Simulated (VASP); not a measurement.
# TiFe (Pm-3m) in VASP: single point with PBEsol

Aim: the single point of TiFe with PBEsol.

All numbers are computed with VASP 6.6.1; they aren't measurements. Logs are shortened: lines on timing, memory, paths and dates and some standing lists are left out, and cuts for length are marked.

## (1) The cell of the first run

Symmetry: Pm-3m, No. 221, cubic system. Conventional cell: a = 2.976 Å, b = 2.976 Å, c = 2.976 Å, α = 90.00°, β = 90.00°, γ = 90.00°. Within 3.4 Å of Ti (site symmetry m-3m) lie 8 Fe at 2.58 Å and 6 Ti at 2.98 Å. Within 3.4 Å of Fe (site symmetry m-3m) lie 8 Ti at 2.58 Å and 6 Fe at 2.98 Å.

## (2) Single point, PBEsol, collinear spin, ferromagnetic start

File INCAR:

```
  ALGO = Normal
  EDIFF = 1E-6
  ENCUT = 600
  GGA = PS
  GGA_COMPAT = False
  ISIF = 2
  ISMEAR = -1
  ISPIN = 2
  LASPH = True
  LCHARG = False
  LMAXMIX = 4
  LORBIT = 11
  LREAL = False
  LWAVE = False
  MAGMOM = 0 4.5
  NBANDS = 21
  NELM = 200
  PREC = Accurate
  SIGMA = 0.3
```

File KPOINTS:

```
k-points
0
Gamma
  4 4 4
```

File POSCAR:

```
TiFe
1.0
    2.9760000000      0.0000000000      0.0000000000
    0.0000000000      2.9760000000      0.0000000000
    0.0000000000      0.0000000000      2.9760000000
Ti Fe
1 1
Direct
    0.5000000000      0.5000000000      0.5000000000
    0.0000000000      0.0000000000      0.0000000000
```

Potentials or basis: VASP PAW PBE potentials, release 64 (Ti_sv, Fe).

The run is started by

```console
$ cat potpaw_PBE.64/Ti_sv/POTCAR potpaw_PBE.64/Fe/POTCAR > POTCAR
$ mpirun -np 1 vasp_std > vasp.out
```

OUTCAR:

```text
EDIFF = 1E-6
   ENCUT = 600
   GGA = PS
   ISIF = 2
   ISMEAR = -1
   ISPIN = 2
   LASPH = True
   LORBIT = 11
   LREAL = False
   NELM = 200
   PREC = Accurate

 ion  position               nearest neighbor table
   1  0.500  0.500  0.500-   2 2.58   2 2.58   2 2.58   2 2.58   2 2.58   2 2.58   2 2.58   2 2.58

   2  0.000  0.000  0.000-   1 2.58   1 2.58   1 2.58   1 2.58   1 2.58   1 2.58   1 2.58   1 2.58

  LATTYP: Found a simple cubic cell.
 ALAT       =     2.9760000000

  Lattice vectors:

 A1 = (   2.9760000000,   0.0000000000,   0.0000000000)
 A2 = (   0.0000000000,   2.9760000000,   0.0000000000)
 A3 = (   0.0000000000,   0.0000000000,   2.9760000000)

Analysis of symmetry for initial positions (statically):
=====================================================================
 Subroutine PRICEL returns:
 Original cell was already a primitive cell.

 Routine SETGRP: Setting up the symmetry group for a
 simple cubic supercell.

 Subroutine GETGRP returns: Found 48 space group operations
 (whereof 48 operations were pure point group operations)
 out of a pool of 48 trial point group operations.

The static configuration has the point symmetry O_h .

Analysis of symmetry for dynamics (positions and initial velocities):
=====================================================================
 Subroutine PRICEL returns:
 Original cell was already a primitive cell.

 Routine SETGRP: Setting up the symmetry group for a
 simple cubic supercell.

 Subroutine GETGRP returns: Found 48 space group operations
 (whereof 48 operations were pure point group operations)
 out of a pool of 48 trial point group operations.

The dynamic configuration has the point symmetry O_h .

Analysis of structural, dynamic, and magnetic symmetry:
=====================================================================
 Subroutine PRICEL returns:
 Original cell was already a primitive cell.

 Routine SETGRP: Setting up the symmetry group for a
 simple cubic supercell.

 Subroutine GETGRP returns: Found 48 space group operations
 (whereof 48 operations were pure point group operations)
 out of a pool of 48 trial point group operations.

The overall configuration has the point symmetry O_h .

 Subroutine INISYM returns: Found 48 space group operations
 (whereof 48 operations are pure point group operations),
 and found     1 'primitive' translations

----------------------------------------------------------------------------------------

                                     Primitive cell

  volume of cell :      26.3572

  direct lattice vectors                    reciprocal lattice vectors
     2.976000000  0.000000000  0.000000000     0.336021505  0.000000000  0.000000000
     0.000000000  2.976000000  0.000000000     0.000000000  0.336021505  0.000000000
     0.000000000  0.000000000  2.976000000     0.000000000  0.000000000  0.336021505

  length of vectors
     2.976000000  2.976000000  2.976000000     0.336021505  0.336021505  0.336021505

  position of ions in fractional coordinates (direct lattice)
     0.500000000  0.500000000  0.500000000
     0.000000000  0.000000000  0.000000000

  ion indices of the primitive-cell ions
   primitive index   ion index
                 1           1
                 2           2

----------------------------------------------------------------------------------------

 KPOINTS: k-points

Automatic generation of k-mesh.
 Grid dimensions read from file:
 generate k-points for:    4    4    4

 Generating k-lattice:

  Cartesian coordinates                     Fractional coordinates (reciprocal lattice)
     0.084005376  0.000000000  0.000000000     0.250000000  0.000000000  0.000000000
     0.000000000  0.084005376  0.000000000     0.000000000  0.250000000  0.000000000
     0.000000000  0.000000000  0.084005376     0.000000000  0.000000000  0.250000000

  Length of vectors
     0.084005376  0.084005376  0.084005376

  Shift w.r.t. Gamma in fractional coordinates (k-lattice)
     0.000000000  0.000000000  0.000000000

 Subroutine IBZKPT returns following result:
 ===========================================

 Found     10 irreducible k-points:

 Following reciprocal coordinates:
            Coordinates               Weight
  0.000000  0.000000  0.000000      1.000000
  0.250000  0.000000  0.000000      6.000000
  0.500000  0.000000  0.000000      3.000000
  0.250000  0.250000  0.000000     12.000000
  0.500000  0.250000  0.000000     12.000000
  0.500000  0.500000  0.000000      3.000000
  0.250000  0.250000  0.250000      8.000000
  0.500000  0.250000  0.250000     12.000000
  0.500000  0.500000  0.250000      6.000000
  0.500000  0.500000  0.500000      1.000000
   k-points           NKPTS =     10   k-points in BZ     NKDIM =     10   number of bands    NBANDS=     21
   number of dos      NEDOS =    301   number of ions     NIONS =      2
   total plane-waves  NPLWV =  13824
   dimension x,y,z NGX =    24 NGY =   24 NGZ =   24
   dimension x,y,z NGXF=    48 NGYF=   48 NGZF=   48
   ions per type =               1   1
   NGX,Y,Z   is equivalent  to a cutoff of  13.41, 13.41, 13.41 a.u.
   NGXF,Y,Z  is equivalent  to a cutoff of  26.81, 26.81, 26.81 a.u.
 SYSTEM =  unknown system
   PREC   = accura    normal or accurate (medium, high low for compatibility)
   ISTART =      0    job   : 0-new  1-cont  2-samecut
   ICHARG =      2    charge: 1-file 2-atom 10-const
   ISPIN  =      2    spin polarized calculation?
   LNONCOLLINEAR =      F non collinear calculations
   LSORBIT =      F    spin-orbit coupling
   LASPH  =      T    aspherical Exc in radial PAW
   ENCUT  =  600.0 eV  44.10 Ry    6.64 a.u.   5.94  5.94  5.94*2*pi/ulx,y,z
   NELM   =    200;   NELMIN=  2; NELMDL= -5     # of ELM steps
   EDIFF  = 0.1E-05   stopping-criterion for ELM
   LREAL  =      F    real-space projection
   EDIFFG = 0.1E-04   stopping-criterion for IOM
   NSW    =      0    number of steps for IOM
   IBRION =     -1    ionic relax: 0-MD 1-quasi-New 2-CG
   NFREE  =      0    steps in history (QN), initial steepest desc. (CG)
   ISIF   =      2    stress and relaxation
   ISYM   =      2    0-nonsym 1-usesym 2-fastsym
   POTIM  = 0.5000    time-step for ionic-motion
   TEBEG  =    0.0;   TEEND  =   0.0 temperature during run
   PSTRESS=    0.0 pullay stress
   NELECT =      20.0000    total number of electrons
   NUPDOWN=      -1.0000    fix difference up-down
   EMIN   =  10.00;   EMAX   =-10.00  energy-range for DOS
   EFERMI =   0.00;   METHOD = LEGACY
   ISMEAR =    -1;   SIGMA  =   0.30  broadening in eV -4-tet -1-fermi 0-gaus
   EFERMI_NEDOS =   21; number of points for ismear=-14 and -15
   IALGO  =     38    algorithm
   IMIX   =      4    mixing-type and parameters
     AMIX     =   0.40;   BMIX     =  1.00
     AMIX_MAG =   1.60;   BMIX_MAG =  1.00
  volume/ion in A,a.u.               =      13.18        88.93
  Fermi-wavevector in a.u.,A,eV,Ry     =   1.493202  2.821743 30.336261  2.229652
  Thomas-Fermi vector in A             =   2.605633
   LORBIT       =     11    0 simple, 1 ext, 2 COOP (PROOUT), +10 PAW based schemes
   GGA     = PS    functional components
   LHFCALC =     F    Hartree Fock is set to
   AEXX    =    0.0000 exact exchange contribution
   IVDW    =     0    specifies the selected vdW correction
   LEPSILON=     F    determine dielectric tensor
   LRPA    =     F    only Hartree local field effects (RPA)
 spin polarized calculation
  energy-cutoff  :      600.00
  volume of cell :       26.36
 maximum number of plane-waves:       912
 NGX is ok and might be reduce to    24
   NGX = 11   NGY = 11   NGZ = 11

 number of electron      19.9999999 magnetization       0.0020319

 Free energy of the ion-electron system (eV)
  ---------------------------------------------------
  ext. energy  EPLUGINS =         0.00000000
  ---------------------------------------------------
  free energy    TOTEN  =       -18.33048529 eV

  energy without entropy =      -17.74600735  energy(sigma->0) =      -18.03824632

 E-fermi :   7.9239     XC(G=0): -12.7846

 val. band max:        7.6336378224   @ k =   0.5000   0.0000   0.0000
 cond. band min:       8.0814930801   @ k =   0.5000   0.5000   0.0000
 fundamental gap:      0.4478552578
 Fermi energy:         7.9238879410

 spin component 1

 k-point     1 :       0.0000    0.0000    0.0000
  band No.  band energies     occupation
      1     -48.5129      1.00000
      2     -24.7089      1.00000
      3     -24.7089      1.00000
      4     -24.7089      1.00000
      5       0.6653      1.00000
      6       4.4488      0.99999
[... 13 lines left out ...]
     20      24.1314      0.00000
     21      28.5452      0.00000

 k-point     2 :       0.2500    0.0000    0.0000
  band No.  band energies     occupation
      1     -48.4956      1.00000
      2     -24.8708      1.00000
      3     -24.6979      1.00000
      4     -24.6979      1.00000
      5       1.8669      1.00000
      6       4.9284      0.99995
[... 13 lines left out ...]
     20      25.2672      0.00000
     21      27.4879      0.00000

 k-point     3 :       0.5000    0.0000    0.0000
  band No.  band energies     occupation
      1     -48.4783      1.00000
      2     -25.0291      1.00000
      3     -24.6870      1.00000
      4     -24.6870      1.00000
      5       4.3081      0.99999
      6       4.5392      0.99999
[... 13 lines left out ...]
     20      24.9282      0.00000
     21      24.9282      0.00000
[... 121 lines left out ...]
 k-point     9 :       0.5000    0.5000    0.2500
  band No.  band energies     occupation
      1     -48.4322      1.00000
      2     -24.9635      1.00000
      3     -24.9635      1.00000
      4     -24.8048      1.00000
      5       4.8736      0.99996
      6       5.2603      0.99986
[... 13 lines left out ...]
     20      21.7839      0.00000
     21      21.7839      0.00000

 k-point    10 :       0.5000    0.5000    0.5000
  band No.  band energies     occupation
      1     -48.4163      1.00000
      2     -24.9504      1.00000
      3     -24.9504      1.00000
      4     -24.9504      1.00000
      5       5.9926      0.99840
      6       5.9926      0.99840
[... 13 lines left out ...]
     20      18.3833      0.00000
     21      18.3833      0.00000
 Fermi energy:         7.9238879410

 spin component 2

 k-point     1 :       0.0000    0.0000    0.0000
  band No.  band energies     occupation
      1     -48.5138      1.00000
      2     -24.7097      1.00000
      3     -24.7097      1.00000
      4     -24.7097      1.00000
      5       0.6648      1.00000
      6       4.4502      0.99999
[... 13 lines left out ...]
     20      24.1318      0.00000
     21      28.5451      0.00000

 k-point     2 :       0.2500    0.0000    0.0000
  band No.  band energies     occupation
      1     -48.4965      1.00000
      2     -24.8716      1.00000
      3     -24.6988      1.00000
      4     -24.6988      1.00000
      5       1.8665      1.00000
      6       4.9298      0.99995
[... 13 lines left out ...]
     20      25.2671      0.00000
     21      27.4871      0.00000

 k-point     3 :       0.5000    0.0000    0.0000
  band No.  band energies     occupation
      1     -48.4791      1.00000
      2     -25.0300      1.00000
      3     -24.6878      1.00000
      4     -24.6878      1.00000
      5       4.3088      0.99999
      6       4.5384      0.99999
[... 13 lines left out ...]
     20      24.9280      0.00000
     21      24.9280      0.00000
[... 121 lines left out ...]
 k-point     9 :       0.5000    0.5000    0.2500
  band No.  band energies     occupation
      1     -48.4330      1.00000
      2     -24.9644      1.00000
      3     -24.9644      1.00000
      4     -24.8056      1.00000
      5       4.8741      0.99996
      6       5.2616      0.99986
[... 13 lines left out ...]
     20      21.7836      0.00000
     21      21.7836      0.00000

 k-point    10 :       0.5000    0.5000    0.5000
  band No.  band energies     occupation
      1     -48.4171      1.00000
      2     -24.9512      1.00000
      3     -24.9512      1.00000
      4     -24.9512      1.00000
      5       5.9945      0.99839
      6       5.9946      0.99839
[... 13 lines left out ...]
     20      18.3831      0.00000
     21      18.3831      0.00000

------------------------ aborting loop because EDIFF is reached ----------------------------------------

  FORCE on cell =-STRESS in cart. coord.  units (eV):
  Direction    XX          YY          ZZ          XY          YZ          ZX
  --------------------------------------------------------------------------------------
  -------------------------------------------------------------------------------------
  Total       -1.4419211     -1.4419211     -1.4419211      0.0000000      0.0000000      0.0000000
  in kB      -87.6502791    -87.6502791    -87.6502791      0.0000000      0.0000000      0.0000000
  external PRESSURE =     -87.6502791 kB  Pullay stress =       0.0000000 kB

 VOLUME and BASIS-vectors are now :
 -----------------------------------------------------------------------------
  energy-cutoff  :      600.00
  volume of cell :       26.36
      direct lattice vectors                 reciprocal lattice vectors
     2.976000000  0.000000000  0.000000000     0.336021505  0.000000000  0.000000000
     0.000000000  2.976000000  0.000000000     0.000000000  0.336021505  0.000000000
     0.000000000  0.000000000  2.976000000     0.000000000  0.000000000  0.336021505

 POSITION                                       TOTAL-FORCE (eV/Angst)
 -----------------------------------------------------------------------------------
      1.48800      1.48800      1.48800         0.000000      0.000000      0.000000
      0.00000      0.00000      0.00000         0.000000      0.000000      0.000000
 -----------------------------------------------------------------------------------
    total drift:                                0.000000      0.000000     -0.000000

  FREE ENERGIE OF THE ION-ELECTRON SYSTEM (eV)
  ---------------------------------------------------
  free  energy   TOTEN  =       -18.3304852854 eV

  energy  without entropy=      -17.7460073450  energy(sigma->0) =      -18.03824632

 total charge

# of ion       s       p       d       tot
------------------------------------------
    1        2.262   6.187   1.900  10.348
    2        0.501   0.476   6.353   7.330
--------------------------------------------------
tot          2.763   6.662   8.254  17.679

 magnetization (x)

# of ion       s       p       d       tot
------------------------------------------
    1       -0.000  -0.000  -0.001  -0.001
    2        0.000  -0.000   0.003   0.003
--------------------------------------------------
tot         -0.000  -0.000   0.002   0.002
```

Run time: 60 s. Hardware: 1 thread of Intel Xeon 8259CL, shared host; peak memory 0.15 GiB.

What came out:

* Free energy: -18.3305 eV
* Pressure: -8.8 GPa
* Band gap on the k mesh: zero (filled and empty bands overlap)
* Net moment: 0.00 μB per cell
* Valence electrons inside the program's atomic spheres: Ti 10.35; Fe 7.33

Caveat: the k points lie up to 0.53 Å⁻¹ apart, too coarse for converged energies and pressures of a metal; so wide a smearing shifts energies and pressures; the PAW data sets were made with another functional, which shifts forces and pressure a little.
